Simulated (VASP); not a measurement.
# TiSi2 under strain, part 3 of 4

Aim: follow the pressure of TiSi2 through compression, expansion and shear. All runs use PBEsol. Left out of this account: at least 1 further run (self-consistent run: a reference on another mesh). The start is a computed cell from the Materials Project.

VASP 6.6.1; PBEsol; plane waves and PAW (Ti_sv, Si).

So far, pressure (GPa): step 2 (bands, cell as listed) -2.25; step 3 (cell volume +4.0 %) -7.27; step 4 (cell volume +8.0 %) -11.3.

## 5. Bands, sheared, principal strains -1.6, -0.2, +1.9 %

The first cell is sheared at its own volume, which lowers its symmetry.

Contents of INCAR:

```
SYSTEM = TiSi2
PREC = Accurate
ENCUT = 400
EDIFF = 1E-06
NELM = 100
ISMEAR = -1
SIGMA = 0.05
LREAL = .FALSE.
ALGO = Normal
GGA = PS
NBANDS = 36
LASPH = .TRUE.
LORBIT = 11
LWAVE = .FALSE.
LCHARG = .FALSE.
KPAR = 4
```

Contents of POSCAR:

```
TiSi2
1.0
    1.7267840000     -6.7568930000     -0.0706020000
    1.8234310000      6.7821310000      0.0975980000
    0.0272640000      0.0443590000      3.5406600000
Ti Si
2 4
Direct
    0.8968819200      0.1031180800      0.7500000000
    0.1031180800      0.8968819200      0.2500000000
    0.5582514500      0.4417485500      0.7500000000
    0.4417485500      0.5582514500      0.2500000000
    0.2496851800      0.7503148200      0.7500000000
    0.7503148200      0.2496851800      0.2500000000
```

Contents of KPOINTS:

```
Automatic mesh
0
Gamma
9 9 9
0 0 0
```

Contents of KPOINTS_OPT:

```
Line mode
16
Line-mode
Reciprocal
  0.00000000   0.00000000   0.50000000 X
  0.00000000   0.00000000   0.00000000 GAMMA

  0.00000000   0.00000000   0.00000000 GAMMA
  0.00000000   0.50000000   0.00000000 Y

  0.00000000   0.50000000   0.50000000 L
  0.00000000   0.00000000   0.00000000 GAMMA

  0.00000000   0.00000000   0.00000000 GAMMA
 -0.50000000   0.00000000   0.00000000 Z

 -0.50000000   0.00000000   0.50000000 N
  0.00000000   0.00000000   0.00000000 GAMMA

  0.00000000   0.00000000   0.00000000 GAMMA
 -0.50000000   0.50000000   0.00000000 M

 -0.50000000   0.50000000   0.50000000 R
  0.00000000   0.00000000   0.00000000 GAMMA
```

PAW data sets: Ti_sv and Si (PBE family, release 64).

Command:

```bash
> mpirun -np 4 vasp_std
```

Log:

```text
[... set-up lines as in an earlier step ...]
 entering main loop
       N       E                     dE             d eps       ncg     rms          rms(c)
DAV:   1     0.345457127922E+03    0.34546E+03   -0.15399E+04 26368   0.984E+02
DAV:   2    -0.805237260764E+01   -0.35351E+03   -0.33751E+03 26656   0.318E+02
DAV:   3    -0.448687351786E+02   -0.36816E+02   -0.35934E+02 40400   0.916E+01
DAV:   4    -0.476297878892E+02   -0.27611E+01   -0.27260E+01 36328   0.223E+01
DAV:   5    -0.477463049242E+02   -0.11652E+00   -0.11648E+00 36812   0.406E+00    0.195E+01
DAV:   6    -0.445580068657E+02    0.31883E+01   -0.20152E+01 34824   0.343E+01    0.780E+00
DAV:   7    -0.437704974077E+02    0.78751E+00   -0.53315E+00 31476   0.187E+01    0.615E+00
DAV:   8    -0.436428300400E+02    0.12767E+00   -0.57268E-01 30992   0.598E+00    0.921E-01
DAV:   9    -0.436349589792E+02    0.78711E-02   -0.66769E-02 32160   0.190E+00    0.587E-01
DAV:  10    -0.436357384277E+02   -0.77945E-03   -0.49091E-03 34408   0.444E-01    0.199E-01
DAV:  11    -0.436357217625E+02    0.16665E-04   -0.96660E-04 35808   0.238E-01    0.553E-02
DAV:  12    -0.436356849392E+02    0.36823E-04   -0.13376E-04 32360   0.948E-02    0.142E-02
DAV:  13    -0.436356863582E+02   -0.14189E-05   -0.75778E-06 33752   0.165E-02    0.375E-03
DAV:  14    -0.436356866753E+02   -0.31716E-06   -0.11880E-06 20948   0.882E-03
   1 F= -.43635687E+02 E0= -.43629654E+02  d E =-.120652E-01
 Start KPOINTS_OPT (optional k-point list driver)
k-point batch [1-112\112]
       N       E                     dE             ncg
DAV:   1     0.252933208834E+05   -0.49271E+05     8084
DAV:   2    -0.143197500658E+05   -0.39613E+05     8132
DAV:   3    -0.187046649138E+05   -0.43849E+04    12548
DAV:   4    -0.190278801049E+05   -0.32322E+03    10840
DAV:   5    -0.190436447897E+05   -0.15765E+02    10972
DAV:   6    -0.190437603458E+05   -0.11556E+00    10696
DAV:   7    -0.190437633148E+05   -0.29690E-02    11080
DAV:   8    -0.190437633591E+05   -0.44248E-04     9660
DAV:   9    -0.190437633607E+05   -0.16088E-05     6664
DAV:  10    -0.190437633608E+05   -0.15872E-06     5664
```

Elapsed: 7.3 min, on 4 MPI ranks of AMD EPYC 7R43, shared host; peak memory 3.8 GiB; 24 min of CPU time.

Parts of OUTCAR (step 5):

```text
   k-points           NKPTS =    365   k-points in BZ     NKDIM =    365   number of bands    NBANDS=     36

   ENCUT  =  400.0 eV  29.40 Ry    5.42 a.u.  11.37 11.45  5.77*2*pi/ulx,y,z

   NELECT =      40.0000    total number of electrons

 E-fermi :  10.4833

 k-point     1 :       0.0000    0.0000    0.0000
  band No.  band energies     occupation
    ...
     15       7.9588      2.00000
     16       7.9818      2.00000
     17       8.2847      2.00000
     18       8.2860      2.00000
     19       8.3908      2.00000
     20      10.9354      0.00024
     21      11.1739      0.00000
     22      11.2845      0.00000
     23      11.3887      0.00000
     24      11.7674      0.00000
    ...

  Total       -1.7472829     -1.3828218      0.1057795     -0.8501236     -1.8103469     -1.1345449
  in kB      -32.9072854    -26.0432411      1.9921876    -16.0107213    -34.0949942    -21.3673428
  external PRESSURE =     -18.9861130 kB  Pullay stress =       0.0000000 kB

 POSITION                                       TOTAL-FORCE (eV/Angst)
 -----------------------------------------------------------------------------------
      1.75720     -5.32751      2.60224        -0.003230     -0.029516      0.081931
      1.82028      5.39710      0.96542         0.003230      0.029516     -0.081931
      1.78993     -0.74278      2.65920        -0.024175     -0.250825      0.171071
      1.78755      0.81238      0.90846         0.024175      0.250825     -0.171071
      1.81975      3.43491      2.71110        -0.008172     -0.028207      0.013965
      1.75773     -3.36531      0.85656         0.008172      0.028207     -0.013965
 -----------------------------------------------------------------------------------
    total drift:                                0.000000     -0.000000     -0.000000

  FREE ENERGIE OF THE ION-ELECTRON SYSTEM (eV)
  ---------------------------------------------------
  free  energy   TOTEN  =       -43.6356866753 eV

  energy  without entropy=      -43.6236214926  energy(sigma->0) =      -43.62965408

[... 1 part as in an earlier step ...]

[... 14 further parts left out ...]
```

The path and its labels are those of the sheared lattice, so a letter need not mean the same point as in the unstrained cell.

This step gave:

```yaml
scf_cycles: 14
irreducible_k_points: 365
symmetry_operations: 2
free_energy_toten: -43.64 eV
energy_at_zero_smearing: -43.63 eV
fermi_energy: 10.48 eV
pressure: -1.899 GPa
```

The electronic bands at the labelled points (eV, zero at the Fermi level; # counts the bands kept in this run):

```csv
point,#9,#10,#11,#12,#13,#14,#15,#16
X,-1.72,-1.65,-0.18,-0.02,0.67,0.94,1.38,1.42
0.47 of the way,-1.92,-1.86,-0.49,-0.35,0.17,0.30,1.34,1.80
Γ,-2.20,-2.20,-2.09,0.45,0.69,0.80,0.91,1.28
0.53 of the way,-2.33,-1.41,-1.20,-0.57,0.50,0.71,0.92,1.36
Y,-1.60,-1.46,-0.67,-0.57,-0.50,1.25,1.54,1.57
jump to L,-3.38,-3.22,-2.45,-2.42,1.70,1.71,1.84,1.85
0.47 of the way,-2.33,-2.28,-1.66,-1.29,0.40,0.92,1.62,1.70
Γ,-2.20,-2.20,-2.09,0.45,0.69,0.80,0.91,1.28
0.53 of the way,-2.33,-1.42,-1.18,-0.58,0.46,0.75,0.86,1.37
Z,-1.65,-1.53,-0.67,-0.56,-0.48,1.21,1.54,1.56
jump to N,-3.26,-3.14,-2.55,-2.39,1.69,1.74,1.85,1.85
0.53 of the way,-2.25,-1.92,-1.29,-1.17,0.61,0.77,1.52,1.80
Γ,-2.20,-2.20,-2.09,0.45,0.69,0.80,0.91,1.28
0.53 of the way,-2.39,-2.10,-1.27,0.41,0.64,0.78,0.88,0.94
M,-2.52,-2.04,-1.20,0.38,0.59,0.71,0.90,1.15
jump to R,-2.13,-2.10,-0.97,-0.91,0.38,0.44,1.65,1.75
0.53 of the way,-2.20,-1.78,-0.72,-0.24,0.15,0.39,1.35,1.49
Γ,-2.20,-2.20,-2.09,0.45,0.69,0.80,0.91,1.28
```

Of the projections kept (Ti, Si), the largest for each band there, as a share of the weight inside these atoms' spheres; weight between the spheres isn't counted:

```csv
point,#9,#10,#11,#12,#13,#14,#15,#16
X,Ti 0.84,Ti 0.85,Ti 0.75,Ti 0.74,Si 0.51,Ti 0.55,Ti 0.64,Ti 0.64
Γ,Ti 0.82,Ti 0.55,Ti 0.50,Ti 1.00,Si 0.60,Ti 1.00,Ti 0.90,Ti 0.77
Y,Ti 0.69,Ti 0.65,Ti 0.91,Ti 0.87,Ti 0.55,Si 0.57,Si 0.76,Ti 0.94
L,Si 0.59,Si 0.55,Ti 0.64,Ti 0.64,Ti 0.97,Ti 0.97,Ti 0.99,Ti 0.99
Γ,Ti 0.82,Ti 0.55,Ti 0.50,Ti 1.00,Si 0.60,Ti 1.00,Ti 0.90,Ti 0.77
Z,Ti 0.69,Ti 0.64,Ti 0.91,Ti 0.55,Ti 0.88,Si 0.52,Si 0.73,Ti 0.93
```

Force by atom:

```csv
atom,x (eV/Å),y (eV/Å),z (eV/Å),size
Ti1,-0.003,-0.030,0.082,0.087
Ti2,0.003,0.030,-0.082,0.087
Si3,-0.024,-0.251,0.171,0.305
Si4,0.024,0.251,-0.171,0.305
Si5,-0.008,-0.028,0.014,0.033
Si6,0.008,0.028,-0.014,0.033
```

 The pressure is -1.90 GPa, and the symmetry operations fall from 8 to 2.

## 6. Bands, volume times 0.96

The cell is compressed evenly, with fractional positions held.

INCAR is that of step 5.

POSCAR: that of step 5 with these lines changed.

```diff
@@ -2,5 +2,5 @@
 1.0
-    1.7267840000     -6.7568930000     -0.0706020000
-    1.8234310000      6.7821310000      0.0975980000
-    0.0272640000      0.0443590000      3.5406600000
+    1.7412493300     -6.6679286942      0.0000000000
+    1.7412493300      6.6679286942      0.0000000000
+    0.0000000000      0.0000000000      3.5169900368
 Ti Si
```

KPOINTS is that of step 5.

Contents of KPOINTS_OPT:

```
Line mode
16
Line-mode
Reciprocal
  0.00000000   0.00000000   0.00000000 GAMMA
  0.26704826   0.26704826   0.00000000 X

  0.26704826   0.26704826   0.00000000 X
  0.00000000   0.50000000   0.00000000 S

  0.00000000   0.50000000   0.00000000 S
  0.00000000   0.50000000   0.50000000 R

  0.00000000   0.50000000   0.50000000 R
  0.26704826   0.26704826   0.50000000 A

  0.26704826   0.26704826   0.50000000 A
  0.00000000   0.00000000   0.50000000 Z

  0.00000000   0.00000000   0.50000000 Z
  0.00000000   0.00000000   0.00000000 GAMMA

  0.00000000   0.00000000   0.00000000 GAMMA
 -0.50000000   0.50000000   0.00000000 Y

 -0.50000000   0.50000000   0.00000000 Y
 -0.26704826   0.73295174   0.00000000 X1

 -0.26704826   0.73295174   0.00000000 X1
 -0.26704826   0.73295174   0.50000000 A1

 -0.26704826   0.73295174   0.50000000 A1
 -0.50000000   0.50000000   0.50000000 T

 -0.50000000   0.50000000   0.50000000 T
 -0.50000000   0.50000000   0.00000000 Y

  0.00000000   0.00000000   0.50000000 Z
 -0.50000000   0.50000000   0.50000000 T
```

Command:

```bash
> mpirun -np 4 vasp_std
```

Log:

```text
[... set-up lines as in an earlier step ...]
 entering main loop
       N       E                     dE             d eps       ncg     rms          rms(c)
DAV:   1     0.348891864788E+03    0.34889E+03   -0.15437E+04  9048   0.994E+02
DAV:   2    -0.746363907836E+01   -0.35636E+03   -0.33987E+03  9084   0.321E+02
DAV:   3    -0.448225427583E+02   -0.37359E+02   -0.36432E+02 14212   0.928E+01
DAV:   4    -0.474364366064E+02   -0.26139E+01   -0.25823E+01 12140   0.219E+01
DAV:   5    -0.475447460217E+02   -0.10831E+00   -0.10827E+00 12788   0.407E+00    0.206E+01
DAV:   6    -0.443983587865E+02    0.31464E+01   -0.18030E+01 11744   0.338E+01    0.747E+00
DAV:   7    -0.437824177830E+02    0.61594E+00   -0.45384E+00 10808   0.176E+01    0.648E+00
DAV:   8    -0.436621954167E+02    0.12022E+00   -0.49659E-01 10820   0.570E+00    0.867E-01
DAV:   9    -0.436578587921E+02    0.43366E-02   -0.60297E-02 11156   0.177E+00    0.606E-01
DAV:  10    -0.436586333127E+02   -0.77452E-03   -0.43658E-03 11944   0.445E-01    0.184E-01
DAV:  11    -0.436585973265E+02    0.35986E-04   -0.79484E-04 12124   0.226E-01    0.446E-02
DAV:  12    -0.436585761633E+02    0.21163E-04   -0.85413E-05 11232   0.735E-02    0.150E-02
DAV:  13    -0.436585777307E+02   -0.15674E-05   -0.53899E-06 11460   0.146E-02    0.328E-03
DAV:  14    -0.436585779062E+02   -0.17556E-06   -0.66302E-07  6452   0.637E-03
   1 F= -.43658578E+02 E0= -.43652732E+02  d E =-.116912E-01
 Start KPOINTS_OPT (optional k-point list driver)
k-point batch [1-125\192]
       N       E                     dE             ncg
DAV:   1     0.122599453656E+05   -0.89815E+05     9032
DAV:   2    -0.322294220950E+05   -0.44489E+05     9192
DAV:   3    -0.370379079038E+05   -0.48085E+04    13920
DAV:   4    -0.373872404031E+05   -0.34933E+03    12084
DAV:   5    -0.374020951853E+05   -0.14855E+02    12080
DAV:   6    -0.374021993169E+05   -0.10413E+00    11764
DAV:   7    -0.374022018583E+05   -0.25414E-02    12276
DAV:   8    -0.374022018939E+05   -0.35588E-04    10568
DAV:   9    -0.374022018952E+05   -0.13353E-05     7368
DAV:  10    -0.374022018954E+05   -0.15951E-06     6212
k-point batch [126-192\192]
       N       E                     dE             ncg
DAV:   1     0.388450487721E+05   -0.63197E+05     4832
DAV:   2     0.148387409893E+05   -0.24006E+05     4880
DAV:   3     0.122945472544E+05   -0.25442E+04     7276
DAV:   4     0.120894755107E+05   -0.20507E+03     6564
DAV:   5     0.120809944318E+05   -0.84811E+01     6472
DAV:   6     0.120809385776E+05   -0.55854E-01     6372
DAV:   7     0.120809372176E+05   -0.13600E-02     6524
DAV:   8     0.120809371871E+05   -0.30543E-04     5848
DAV:   9     0.120809371857E+05   -0.13817E-05     3936
DAV:  10     0.120809371856E+05   -0.12226E-06     3288
```

It took 4.5 min on 4 MPI ranks; peak memory 1.7 GiB.

From OUTCAR (step 6):

```text
   ENCUT  =  400.0 eV  29.40 Ry    5.42 a.u.  11.24 11.24  5.74*2*pi/ulx,y,z

   NELECT =      40.0000    total number of electrons

 E-fermi :  11.0058

 k-point     1 :       0.0000    0.0000    0.0000
  band No.  band energies     occupation
    ...
     15       8.3303      2.00000
     16       8.3780      2.00000
     17       8.6996      2.00000
     18       8.8642      2.00000
     19       8.9192      2.00000
     20      11.4764      0.00016
     21      11.8540      0.00000
     22      11.9042      0.00000
     23      11.9162      0.00000
     24      12.2752      0.00000
    ...

  Total        1.9305679      1.3771836      2.7608795      0.0000000      0.0000000      0.0000000
  in kB       37.8741254     27.0177621     54.1632839      0.0000000      0.0000000      0.0000000
  external PRESSURE =      39.6850571 kB  Pullay stress =       0.0000000 kB

 POSITION                                       TOTAL-FORCE (eV/Angst)
 -----------------------------------------------------------------------------------
      1.74125     -5.29276      2.63774         0.000000     -0.131271     -0.000000
      1.74125      5.29276      0.87925         0.000000      0.131271     -0.000000
      1.74125     -0.77683      2.63774         0.000000     -0.349167     -0.000000
      1.74125      0.77683      0.87925         0.000000      0.349167     -0.000000
      1.74125      3.33816      2.63774         0.000000      0.014140      0.000000
      1.74125     -3.33816      0.87925         0.000000     -0.014140      0.000000
 -----------------------------------------------------------------------------------
    total drift:                                0.000000     -0.000000     -0.000000

  FREE ENERGIE OF THE ION-ELECTRON SYSTEM (eV)
  ---------------------------------------------------
  free  energy   TOTEN  =       -43.6585779062 eV

  energy  without entropy=      -43.6468867189  energy(sigma->0) =      -43.65273231

[... 5 parts as in an earlier step ...]

[... 11 further parts left out ...]
```

Numbers from this step:

```
irreducible k-points    : 125
symmetry operations     : 8
free energy (TOTEN)     : -43.66 eV
energy at zero smearing : -43.65 eV
Fermi energy            : 11.01 eV
pressure                : 3.969 GPa
```

Electronic bands along the path, in eV, zero at the Fermi level; # counts the bands kept in this run:

```csv
point,#9,#10,#11,#12,#13,#14,#15,#16
Γ,-2.31,-2.14,-2.09,0.47,0.85,0.90,0.91,1.27
0.47 of the way,-2.42,-1.63,-1.42,-0.60,0.81,0.83,1.04,1.14
X,-1.82,-1.18,-0.87,-0.79,-0.24,1.27,1.43,1.63
0.47 of the way,-1.78,-1.34,-0.80,-0.79,-0.33,1.28,1.60,1.67
S,-1.76,-1.52,-0.75,-0.61,-0.59,1.30,1.59,1.73
0.47 of the way,-3.50,-2.80,-1.81,-1.65,0.77,1.18,1.75,1.98
R,-3.29,-3.29,-2.56,-2.56,1.82,1.82,1.96,1.96
0.53 of the way,-3.38,-3.38,-2.50,-2.50,1.84,1.84,1.97,1.97
A,-3.44,-3.44,-2.47,-2.47,1.87,1.87,1.96,1.96
0.47 of the way,-3.22,-3.22,-1.61,-1.61,0.66,0.66,1.86,1.86
Z,-1.75,-1.75,-0.04,-0.04,0.89,0.89,1.51,1.51
0.47 of the way,-2.00,-1.90,-0.44,-0.39,0.19,0.34,1.43,1.95
Γ,-2.31,-2.14,-2.09,0.47,0.85,0.90,0.91,1.27
0.47 of the way,-2.51,-2.06,-1.37,0.43,0.84,0.88,0.90,0.99
Y,-2.67,-1.96,-1.26,0.39,0.65,0.75,0.95,1.34
0.53 of the way,-2.67,-1.55,-0.51,-0.24,-0.10,0.42,1.04,1.88
X1,-1.82,-1.18,-0.87,-0.79,-0.24,1.27,1.43,1.63
0.53 of the way,-3.19,-3.00,-2.03,-1.77,0.92,1.37,1.77,2.01
A1,-3.44,-3.44,-2.47,-2.47,1.87,1.87,1.96,1.96
0.53 of the way,-3.20,-3.20,-2.36,-2.36,1.77,1.77,1.92,1.92
T,-2.12,-2.12,-0.93,-0.93,0.52,0.52,1.74,1.74
0.47 of the way,-2.15,-1.95,-1.19,-0.27,0.45,0.75,1.07,1.52
Y,-2.67,-1.96,-1.26,0.39,0.65,0.75,0.95,1.34
jump to Z,-1.75,-1.75,-0.04,-0.04,0.89,0.89,1.51,1.51
0.47 of the way,-2.21,-2.21,-0.49,-0.49,0.68,0.68,1.73,1.73
T,-2.12,-2.12,-0.93,-0.93,0.52,0.52,1.74,1.74
```

Of the projections kept (Ti, Si), the largest for each band there, as a share of the weight inside these atoms' spheres; weight between the spheres isn't counted:

```csv
point,#9,#10,#11,#12,#13,#14,#15,#16
Γ,Ti 0.83,Ti 0.58,Ti 0.50,Ti 1.00,Ti 1.00,Ti 0.99,Si 0.79,Ti 0.57
X,Ti 0.63,Ti 0.78,Ti 0.90,Ti 0.78,Ti 0.76,Ti 0.50,Ti 0.54,Ti 0.96
S,Ti 0.68,Ti 0.65,Ti 0.91,Ti 0.54,Ti 0.88,Si 0.62,Si 0.76,Ti 0.95
R,Si 0.57,Si 0.57,Ti 0.64,Ti 0.64,Ti 0.97,Ti 0.97,Ti 0.99,Ti 0.99
A,Si 0.61,Si 0.61,Ti 0.64,Ti 0.64,Ti 0.98,Ti 0.98,Ti 0.99,Ti 0.99
Z,Ti 0.85,Ti 0.85,Ti 0.76,Ti 0.76,Ti 0.51,Ti 0.51,Ti 0.62,Ti 0.62
```

Force by atom:

| atom | x (eV/Å) | y (eV/Å) | z (eV/Å) | size |
| --- | --- | --- | --- | --- |
| Ti1 | 0.000 | -0.131 | 0.000 | 0.131 |
| Ti2 | 0.000 | 0.131 | 0.000 | 0.131 |
| Si3 | 0.000 | -0.349 | 0.000 | 0.349 |
| Si4 | 0.000 | 0.349 | 0.000 | 0.349 |
| Si5 | 0.000 | 0.014 | 0.000 | 0.014 |
| Si6 | 0.000 | -0.014 | 0.000 | 0.014 |

 The pressure is 3.97 GPa.

For the pressure, step 2 gave -2.25 GPa; this run, with cell volume -4.0 %, gives 3.97 GPa.

[end of part 3 of 4]

[Lines on the potential files, build, host, timing and source positions are cut from VASP's logs without a mark.]

[Logs are printed without paths, hosts, clocks, repeated set-up lines and the standing remarks that a program may print on its own settings, such as how far it seeks lower states.]

[Hosts, paths, dates, database ids (printed as entryN), source tags and the programs' standing remarks are cut or masked in the printed files.]

[A measured line is paired with the nearest computed mode of its activity, which favours agreement.]

[In band tables of VASP the shares of atoms and orbitals are scaled to a sum of 1 inside the atoms' spheres.]
